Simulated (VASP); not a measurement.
The system is TePb, space group Fm-3m.

```cif
data_structure
_symmetry_space_group_name_H-M 'P 1'
_symmetry_Int_Tables_number 1
_cell_length_a 4.5693
_cell_length_b 4.5693
_cell_length_c 4.5693
_cell_angle_alpha 60.000
_cell_angle_beta 60.000
_cell_angle_gamma 60.000
_cell_volume 67.46
loop_
_atom_site_label
_atom_site_type_symbol
_atom_site_fract_x
_atom_site_fract_y
_atom_site_fract_z
_atom_site_occupancy
Pb1 Pb 0.00000 0.00000 0.00000 1
Te2 Te 0.50000 0.50000 0.50000 1
```

Computed with VASP 6.6.1: PBE; plane waves and PAW (Pb_d, Te). Run with PAW datasets (Pb_d, Te), PAW release PBE 64, 9×9×9 k-mesh, ENCUT 400 eV, ISMEAR 0, SIGMA 0.05 eV. Independent particles: no excitons, no quasiparticle shift.

Q: What does the calculation give for the real dielectric function against photon energy?

Below the first absorption Re ε rises steadily from its static value, 28.33 (n = √ε = 5.32), as the Kramers-Kronig relation demands.

Table of real dielectric function, xx by photon energy:

| photon energy (eV) | real dielectric function, xx |
| --- | --- |
| 0 | 28.3 |
| 1 | 36.8 |
| 2 | 8.14 |
| 3 | -13.5 |
| 4 | -6.32 |
| 5 | -2.00 |
| 6 | 0.00587 |
| 7 | -1.76 |
| 8 | -1.96 |
| 9 | -1.30 |
| 10 | -1.20 |
| 11 | -0.974 |
| 12 | -0.554 |
| 13 | -0.290 |
| 14 | -0.0965 |
| 15 | 0.0692 |
| 16 | 0.172 |
| 17 | 0.389 |
| 18 | 0.692 |
| 19 | 0.468 |
| 20 | 0.468 |
| 21 | 0.413 |
| 22 | 0.477 |
| 23 | 0.529 |
| 24 | 0.590 |

The run (VASP, SCF and optical response, PBE, TePb, 2 atoms, k-mesh 9×9×9, cutoff 400 eV) took 29 s on 4 MPI ranks of AMD EPYC 7R43 (Zen 3), shared host.

[Lines on the potential files, build, host, timing and source positions are cut from VASP's logs without a mark.]

[Logs are printed without paths, hosts, clocks, repeated set-up lines and the standing remarks that a program may print on its own settings, such as how far it seeks lower states.]

[Hosts, paths, dates, database ids (printed as entryN), source tags and the programs' standing remarks are cut or masked in the printed files.]
